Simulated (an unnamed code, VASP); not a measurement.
# Al5HO8 (P6_3mc): VASP beside the unnamed code, part 2 of 3

One calculation is typed for both programs; each brings its own data sets. How far apart do they land? Of the first pair: The structure shown is the start of the unnamed-code relaxation below; VASP solves that cell, so the two are compared at the walk's first step.

VASP 6.6.1 and the unnamed code.

So far: Set-up; the unnamed code: relaxation, PBEsol.

## Step 3: VASP: single point, PBEsol, start cell, pair 1

Level of this step: PBEsol; plane waves and PAW (Al, H, O) (VASP).

The same cell, functional, mesh and smearing now go to VASP, with its own data sets.

Lines of VASP's logs that name or quote its potential files are left out.

INCAR reads:

```
SYSTEM = Al5HO8
PREC = Accurate
ENCUT = 520
EDIFF = 1E-06
NELM = 120
ISMEAR = -1
SIGMA = 0.01
LREAL = .FALSE.
ALGO = Normal
GGA = PS
NBANDS = 84
LORBIT = 11
LWAVE = .FALSE.
LCHARG = .FALSE.
ISIF = 2
LASPH = .TRUE.
GGA_COMPAT = .FALSE.
EFERMI = MIDGAP
KPAR = 4
```

POSCAR reads:

```
Al5HO8
1.0
    5.5708080000      0.0000000000      0.0000000000
   -2.7854040000      4.8244610000      0.0000000000
    0.0000000000      0.0000000000      8.7503070000
Al H O
10 2 16
Direct
    0.1657044030      0.3314088061      0.3657807949
    0.6685911939      0.8342955970      0.3657807949
    0.1657044030      0.8342955970      0.3657807949
    0.8342955970      0.6685911939      0.8657807949
    0.3314088061      0.1657044030      0.8657807949
    0.8342955970      0.1657044030      0.8657807949
    0.6666666667      0.3333333333      0.1583661864
    0.3333333333      0.6666666667      0.6583661864
    0.3333333333      0.6666666667      0.0481131405
    0.6666666667      0.3333333333      0.5481131405
    0.0000000000      0.0000000000      0.0971054787
    0.0000000000      0.0000000000      0.5971054787
    0.0000000000      0.0000000000      0.9850546672
    0.0000000000      0.0000000000      0.4850546673
    0.5144430459      0.0288860917      0.0010842763
    0.9711139083      0.4855569541      0.0010842763
    0.5144430459      0.4855569541      0.0010842763
    0.4855569541      0.9711139083      0.5010842763
    0.0288860917      0.5144430459      0.5010842763
    0.4855569541      0.5144430459      0.5010842763
    0.8340480006      0.1659519994      0.2626527560
    0.8340480006      0.6680960012      0.2626527560
    0.3319039988      0.1659519994      0.2626527560
    0.1659519994      0.8340480006      0.7626527560
    0.1659519994      0.3319039988      0.7626527560
    0.6680960012      0.8340480006      0.7626527560
    0.3333333333      0.6666666667      0.2548710863
    0.6666666667      0.3333333333      0.7548710862
```

KPOINTS reads:

```
Automatic mesh
0
Gamma
6 6 3
0 0 0
```

The projector-augmented-wave data sets are Al, H and O (PBE family, release 64).

On the command line:

```bash
$ mpirun -np 4 vasp_std
```

Numbers of over 12 decimals in the logs are rounded to 6 here.

Output:

```text
[banner, memory and clock lines left out]
running    4 mpi-ranks, on    1 nodes
 distrk:  each k-point on    1 cores,    4 groups
 distr:  one band on    1 cores,    1 groups

 POSCAR found type information on POSCAR AlH O
 POSCAR found :  3 types and      28 ions
|                                                                             |
|               ----> ADVICE to this user running VASP <----                  |
|                                                                             |
|     You have a (more or less) 'large supercell' and for larger cells it     |
|     might be more efficient to use real-space projection operators.         |
|     Therefore, try LREAL= Auto in the INCAR file.                           |
|     Mind: For very accurate calculation, you might also keep the            |
|     reciprocal projection scheme (i.e. LREAL=.FALSE.).                      |
|                                                                             |

|                                                                             |
|               ----> ADVICE to this user running VASP <----                  |
|                                                                             |
|     You enforced a specific xc type in the INCAR file but a different       |
|     [... a line on the potential file left out ...]
|     I HOPE YOU KNOW WHAT YOU ARE DOING!                                     |
|                                                                             |

 LDA part: xc-table for (Slater+PW92), standard interpolation
 POSCAR, INCAR and KPOINTS ok, starting setup
 FFT: planning ... GRIDC
 FFT: planning ... GRID_SOFT
 FFT: planning ... GRID
 WAVECAR not read
 entering main loop
       N       E                     dE             d eps       ncg     rms          rms(c)
DAV:   1     0.652578159086E+03    0.65258E+03   -0.67365E+04  2352   0.145E+03
DAV:   2    -0.187872936689E+03   -0.84045E+03   -0.81210E+03  2832   0.313E+02
DAV:   3    -0.232059149622E+03   -0.44186E+02   -0.43965E+02  2848   0.755E+01
DAV:   4    -0.232529796823E+03   -0.47065E+00   -0.46955E+00  2824   0.856E+00
DAV:   5    -0.232537000821E+03   -0.72040E-02   -0.71981E-02  2776   0.101E+00    0.277E+01
DAV:   6    -0.211889538155E+03    0.20647E+02   -0.82286E+01  2760   0.303E+01    0.101E+01
DAV:   7    -0.211713446651E+03    0.17609E+00   -0.21972E+00  2728   0.515E+00    0.561E+00
DAV:   8    -0.211595226543E+03    0.11822E+00   -0.28058E-01  2800   0.251E+00    0.148E+00
DAV:   9    -0.211586489077E+03    0.87375E-02   -0.50178E-02  2896   0.116E+00    0.469E-01
DAV:  10    -0.211589957656E+03   -0.34686E-02   -0.20536E-02  2792   0.580E-01    0.325E-01
DAV:  11    -0.211589338817E+03    0.61884E-03   -0.41065E-03  2896   0.323E-01    0.124E-01
DAV:  12    -0.211589483137E+03   -0.14432E-03   -0.58182E-04  2640   0.947E-02    0.247E-02
DAV:  13    -0.211589485383E+03   -0.22456E-05   -0.58038E-05  2832   0.273E-02    0.919E-03
DAV:  14    -0.211589484084E+03    0.12990E-05   -0.11110E-05  2744   0.140E-02    0.403E-03
DAV:  15    -0.211589484461E+03   -0.37677E-06   -0.11944E-06  1704   0.500E-03
   1 F= -.21158948E+03 E0= -.21158948E+03  d E =0.000000E+00
```

Hardware: 4 MPI ranks of AMD EPYC 7R43 (Zen 3), shared host.

From OUTCAR (step 3):

```text
ion  position               nearest neighbor table
   1  0.166  0.331  0.366-  21 1.84  23 1.84  27 1.89  14 1.91  20 1.95  19 1.95   2 2.77   3 2.77
                             2 2.80   3 2.80   8 3.03  10 3.21  10 3.21   9 3.22   7 3.32   7 3.32
   2  0.669  0.834  0.366-  21 1.84  22 1.84  27 1.89  14 1.91  20 1.95  18 1.95   1 2.77   3 2.77
                             1 2.80   3 2.80   8 3.03  10 3.21  10 3.21   9 3.22   7 3.32   7 3.32
   3  0.166  0.834  0.366-  23 1.84  22 1.84  27 1.89  14 1.91  19 1.95  18 1.95   1 2.77   2 2.77
                             1 2.80   2 2.80   8 3.03  10 3.21  10 3.21   9 3.22   7 3.32   7 3.32
   4  0.834  0.669  0.866-  24 1.84  26 1.84  28 1.89  13 1.91  17 1.95  16 1.95   5 2.77   6 2.77
                             6 2.80   5 2.80   7 3.03   9 3.21   9 3.21  10 3.22   8 3.32   8 3.32
   5  0.331  0.166  0.866-  24 1.84  25 1.84  28 1.89  13 1.91  17 1.95  15 1.95   4 2.77   6 2.77
                             4 2.80   6 2.80   7 3.03   9 3.21   9 3.21  10 3.22   8 3.32   8 3.32
   6  0.834  0.166  0.866-  26 1.84  25 1.84  28 1.89  13 1.91  16 1.95  15 1.95   4 2.77   5 2.77
                             4 2.80   5 2.80   7 3.03   9 3.21   9 3.21  10 3.22   8 3.32   8 3.32
   7  0.667  0.333  0.158-  22 1.86  21 1.86  23 1.86  15 2.01  16 2.01  17 2.01   4 3.03   6 3.03
                             5 3.03   3 3.32   2 3.32   2 3.32   3 3.32   1 3.32   1 3.32   9 3.36
   8  0.333  0.667  0.658-  25 1.86  24 1.86  26 1.86  18 2.01  19 2.01  20 2.01   1 3.03   3 3.03
                             2 3.03   6 3.32   5 3.32   5 3.32   6 3.32   4 3.32   4 3.32  10 3.36
   9  0.333  0.667  0.048-  15 1.80  16 1.80  17 1.80  27 1.81   6 3.21   5 3.21   5 3.21   6 3.21
                             4 3.21   4 3.21   1 3.22   3 3.22   2 3.22   7 3.36   7 3.36   7 3.36
  10  0.667  0.333  0.548-  18 1.80  19 1.80  20 1.80  28 1.81   3 3.21   2 3.21   2 3.21   3 3.21
                             1 3.21   1 3.21   4 3.22   6 3.22   5 3.22   8 3.36   8 3.36   8 3.36
  11  0.000  0.000  0.097-  13 0.98
  12  0.000  0.000  0.597-  14 0.98
  13  0.000  0.000  0.985-  11 0.98   4 1.91   6 1.91   5 1.91
  14  0.000  0.000  0.485-  12 0.98   1 1.91   3 1.91   2 1.91
  15  0.514  0.029  0.001-   9 1.80   6 1.95   5 1.95   7 2.01
  16  0.971  0.486  0.001-   9 1.80   6 1.95   4 1.95   7 2.01
  17  0.514  0.486  0.001-   9 1.80   5 1.95   4 1.95   7 2.01
  18  0.486  0.971  0.501-  10 1.80   3 1.95   2 1.95   8 2.01
  19  0.029  0.514  0.501-  10 1.80   3 1.95   1 1.95   8 2.01
  20  0.486  0.514  0.501-  10 1.80   2 1.95   1 1.95   8 2.01
  21  0.834  0.166  0.263-   2 1.84   1 1.84   7 1.86
  22  0.834  0.668  0.263-   3 1.84   2 1.84   7 1.86
  23  0.332  0.166  0.263-   3 1.84   1 1.84   7 1.86
  24  0.166  0.834  0.763-   5 1.84   4 1.84   8 1.86
  25  0.166  0.332  0.763-   6 1.84   5 1.84   8 1.86
  26  0.668  0.834  0.763-   6 1.84   4 1.84   8 1.86
  27  0.333  0.667  0.255-   9 1.81   1 1.89   3 1.89   2 1.89
  28  0.667  0.333  0.755-  10 1.81   4 1.89   6 1.89   5 1.89

  LATTYP: Found a hexagonal cell.
 ALAT       =     5.5708080000
 C/A-ratio  =     1.5707428797

 Subroutine GETGRP returns: Found 12 space group operations
 (whereof  6 operations were pure point group operations)

The static configuration has the point symmetry C_3v.
 The point group associated with its full space group is C_6v.

 Found     14 irreducible k-points:

   k-points           NKPTS =     14   k-points in BZ     NKDIM =     14   number of bands    NBANDS=     84

   dimension x,y,z NGX =    42 NGY =   42 NGZ =   70
   dimension x,y,z NGXF=    84 NGYF=   84 NGZF=  140

   ENCUT  =  520.0 eV  38.22 Ry    6.18 a.u.  10.36 10.36 16.27*2*pi/ulx,y,z

   NELECT =     128.0000    total number of electrons

 k-points in reciprocal lattice and weights: Automatic mesh
   0.00000000  0.00000000  0.00000000       0.009
   0.16666667  0.00000000  0.00000000       0.056
   0.33333333 -0.00000000  0.00000000       0.056
   0.50000000  0.00000000  0.00000000       0.028
   0.16666667  0.16666667  0.00000000       0.056
   0.33333333  0.16666667  0.00000000       0.111
   0.33333333  0.33333333  0.00000000       0.019
   0.00000000  0.00000000  0.33333333       0.019
   0.16666667  0.00000000  0.33333333       0.111
[...]
0.33333333  0.16666667  0.33333333       0.222
   0.33333333  0.33333333  0.33333333       0.037

 average (electrostatic) potential at core
       1 -71.7143       2 -71.7143       3 -71.7143       4 -71.7143       5 -71.7143
       6 -71.7143       7 -71.5309       8 -71.5309       9 -72.3135      10 -72.3135
      11 -32.1089      12 -32.1089      13 -69.1182      14 -69.1182      15 -67.9924
      16 -67.9924      17 -67.9924      18 -67.9924      19 -67.9924      20 -67.9924
      21 -67.0019      22 -67.0019      23 -67.0019      24 -67.0019      25 -67.0019
      26 -67.0019      27 -68.6128      28 -68.6128

 E-fermi :   8.4088

 k-point     1 :       0.0000    0.0000    0.0000
  band No.  band energies     occupation
    ...
     60       5.4554      2.00000
     61       5.5802      2.00000
     62       5.5802      2.00000
     63       5.8965      2.00000
     64       5.8965      2.00000
     65      10.9212      0.00000
     66      12.6281      0.00000
     67      13.2805      0.00000
     68      13.3715      0.00000
     69      13.4770      0.00000
    ...

 k-point     2 :       0.1667    0.0000    0.0000
  band No.  band energies     occupation
    ...
     60       5.2303      2.00000
     61       5.4897      2.00000
     62       5.5674      2.00000
     63       5.7382      2.00000
     64       5.8748      2.00000
     65      11.3522      0.00000
     66      12.9143      0.00000
     67      13.5099      0.00000
     68      13.6025      0.00000
     69      13.6793      0.00000
    ...

 k-point     3 :       0.3333   -0.0000    0.0000
  band No.  band energies     occupation
    ...
     60       4.8371      2.00000
     61       5.3897      2.00000
     62       5.4794      2.00000
     63       5.5862      2.00000
     64       5.7982      2.00000
     65      12.2986      0.00000
     66      13.5176      0.00000
     67      13.8196      0.00000
     68      14.0180      0.00000
     69      14.2260      0.00000
    ...

  Total        3.8609827      3.8609823      4.0196496      0.0000000      0.0000000      0.0000000
  in kB       26.3037796     26.3037769     27.3847324      0.0000000      0.0000000      0.0000000
  external PRESSURE =      26.6640963 kB  Pullay stress =       0.0000000 kB

  energy-cutoff  :      520.00
  volume of cell :      235.17
      direct lattice vectors                 reciprocal lattice vectors
     5.570808000  0.000000000  0.000000000     0.179507174  0.103638520  0.000000000
    -2.785404000  4.824461000  0.000000000     0.000000000  0.207277041  0.000000000
     0.000000000  0.000000000  8.750307000     0.000000000  0.000000000  0.114281705

 POSITION                                       TOTAL-FORCE (eV/Angst)
 -----------------------------------------------------------------------------------
     -0.00000      1.59887      3.20069        -0.000000     -0.006322      0.034369
      1.40074      4.02503      3.20069         0.005475      0.003161      0.034369
     -1.40074      4.02503      3.20069        -0.005475      0.003161      0.034369
      2.78540      3.22559      7.57585        -0.000000      0.006322      0.034369
      1.38466      0.79943      7.57585        -0.005475     -0.003161      0.034369
      4.18615      0.79943      7.57585         0.005475     -0.003161      0.034369
      2.78540      1.60815      1.38575        -0.000000      0.000000      0.007495
     -0.00000      3.21631      5.76091        -0.000000      0.000000      0.007495
     -0.00000      3.21631      0.42100        -0.000000      0.000000     -0.145839
      2.78540      1.60815      4.79616        -0.000000      0.000000     -0.145839
      0.00000      0.00000      0.84970        -0.000000      0.000000      0.707257
      0.00000      0.00000      5.22486        -0.000000      0.000000      0.707257
      0.00000      0.00000      8.61953        -0.000000      0.000000     -0.480074
      0.00000      0.00000      4.24438        -0.000000      0.000000     -0.480074
      2.78540      0.13936      0.00949         0.000000      0.104003      0.052517
      4.05742      2.34255      0.00949        -0.090069     -0.052001      0.052517
      1.51339      2.34255      0.00949         0.090069     -0.052001      0.052517
     -0.00000      4.68510      4.38464        -0.000000     -0.104003      0.052517
     -1.27201      2.48191      4.38464         0.090069      0.052001      0.052517
      1.27201      2.48191      4.38464        -0.090069      0.052001      0.052517
      4.18408      0.80063      2.29829        -0.008526      0.004922     -0.102096
      2.78540      3.22320      2.29829         0.000000     -0.009845     -0.102096
      1.38673      0.80063      2.29829         0.008526      0.004922     -0.102096
     -1.39867      4.02383      6.67345         0.008526     -0.004922     -0.102096
      0.00000      1.60126      6.67345        -0.000000      0.009845     -0.102096
      1.39867      4.02383      6.67345        -0.008526     -0.004922     -0.102096
     -0.00000      3.21631      2.23020        -0.000000      0.000000     -0.043211
      2.78540      1.60815      6.60535        -0.000000      0.000000     -0.043211
 -----------------------------------------------------------------------------------
    total drift:                                0.000000      0.000000      0.000403

  FREE ENERGIE OF THE ION-ELECTRON SYSTEM (eV)
  ---------------------------------------------------
  free  energy   TOTEN  =      -211.5894844608 eV

  energy  without entropy=     -211.5894844608  energy(sigma->0) =     -211.58948446

 total charge
# of ion       s       p       d       tot
------------------------------------------
    1        0.319   0.423   0.000   0.741
    2        0.319   0.423   0.000   0.741
    3        0.319   0.423   0.000   0.741
    4        0.319   0.423   0.000   0.741
    5        0.319   0.423   0.000   0.741
    6        0.319   0.423   0.000   0.741
    7        0.303   0.383   0.000   0.686
    8        0.303   0.383   0.000   0.686
    9        0.342   0.419   0.000   0.761
   10        0.342   0.419   0.000   0.761
   11        0.570   0.127   0.000   0.697
   12        0.570   0.127   0.000   0.697
   13        1.546   3.708   0.000   5.255
   14        1.546   3.708   0.000   5.255
   15        1.543   3.615   0.000   5.158
   16        1.543   3.615   0.000   5.158
   17        1.543   3.615   0.000   5.158
   18        1.543   3.615   0.000   5.158
   19        1.543   3.615   0.000   5.158
   20        1.543   3.615   0.000   5.158
   21        1.542   3.615   0.000   5.157
   22        1.542   3.615   0.000   5.157
   23        1.542   3.615   0.000   5.157
   24        1.542   3.615   0.000   5.157
   25        1.542   3.615   0.000   5.157
   26        1.542   3.615   0.000   5.157
   27        1.545   3.660   0.000   5.204
   28        1.545   3.660   0.000   5.204
--------------------------------------------------
tot         29.037  62.513   0.000  91.550

[... 3 further parts left out ...]
```

The run ends at a pressure of 2.67 GPa, with forces up to 0.71 eV/Å.

## Step 4: Comparison

Known differences besides the potentials themselves: the cutoff is 420 eV in the unnamed code and 520 eV in VASP; the unnamed code makes its cores anew for this functional, VASP keeps those of its PBE data sets. Total energies have different zeros and are not compared.

Forces on 7 of the 28 atoms, those with the largest forces and the largest differences (eV/Å; atoms numbered as in POSCAR):

```tsv
atom	unnamed code x, y, z	VASP x, y, z
Al9	0.000, 0.000, -0.160	0.000, 0.000, -0.146
Al10	0.000, 0.000, -0.160	0.000, 0.000, -0.146
H11	0.000, 0.000, 0.616	0.000, 0.000, 0.707
H12	0.000, 0.000, 0.616	0.000, 0.000, 0.707
O13	0.000, 0.000, -0.405	0.000, 0.000, -0.480
O14	0.000, 0.000, -0.405	0.000, 0.000, -0.480
O15	0.000, 0.088, 0.058	0.000, 0.104, 0.053
```

The forces differ by 20 meV/Å r.m.s., which is 14.5 % of the r.m.s. force of 0.141 eV/Å (both taken over all components).

## Step 5: unnamed code: relaxation, PBEsol

This run makes the geometry at which the two programs are then compared. The cell compared in this pair holds 237.29 Å³, against 235.17 Å³ for the pair before.

The structure compared here is the end of the unnamed-code relaxation.

This is the run of step 2 again, met here at its other cell.

(Continued in part 3 of 3.)

[Lines on the potential files, build, host, timing and source positions are cut from VASP's logs without a mark.]

[Logs are printed without paths, hosts, clocks, repeated set-up lines and the standing remarks that a program may print on its own settings, such as how far it seeks lower states.]

[Hosts, paths, dates, database ids (printed as entryN), source tags and the programs' standing remarks are cut or masked in the printed files.]

[VASP runs that did not converge can be left out without a line of their own.]
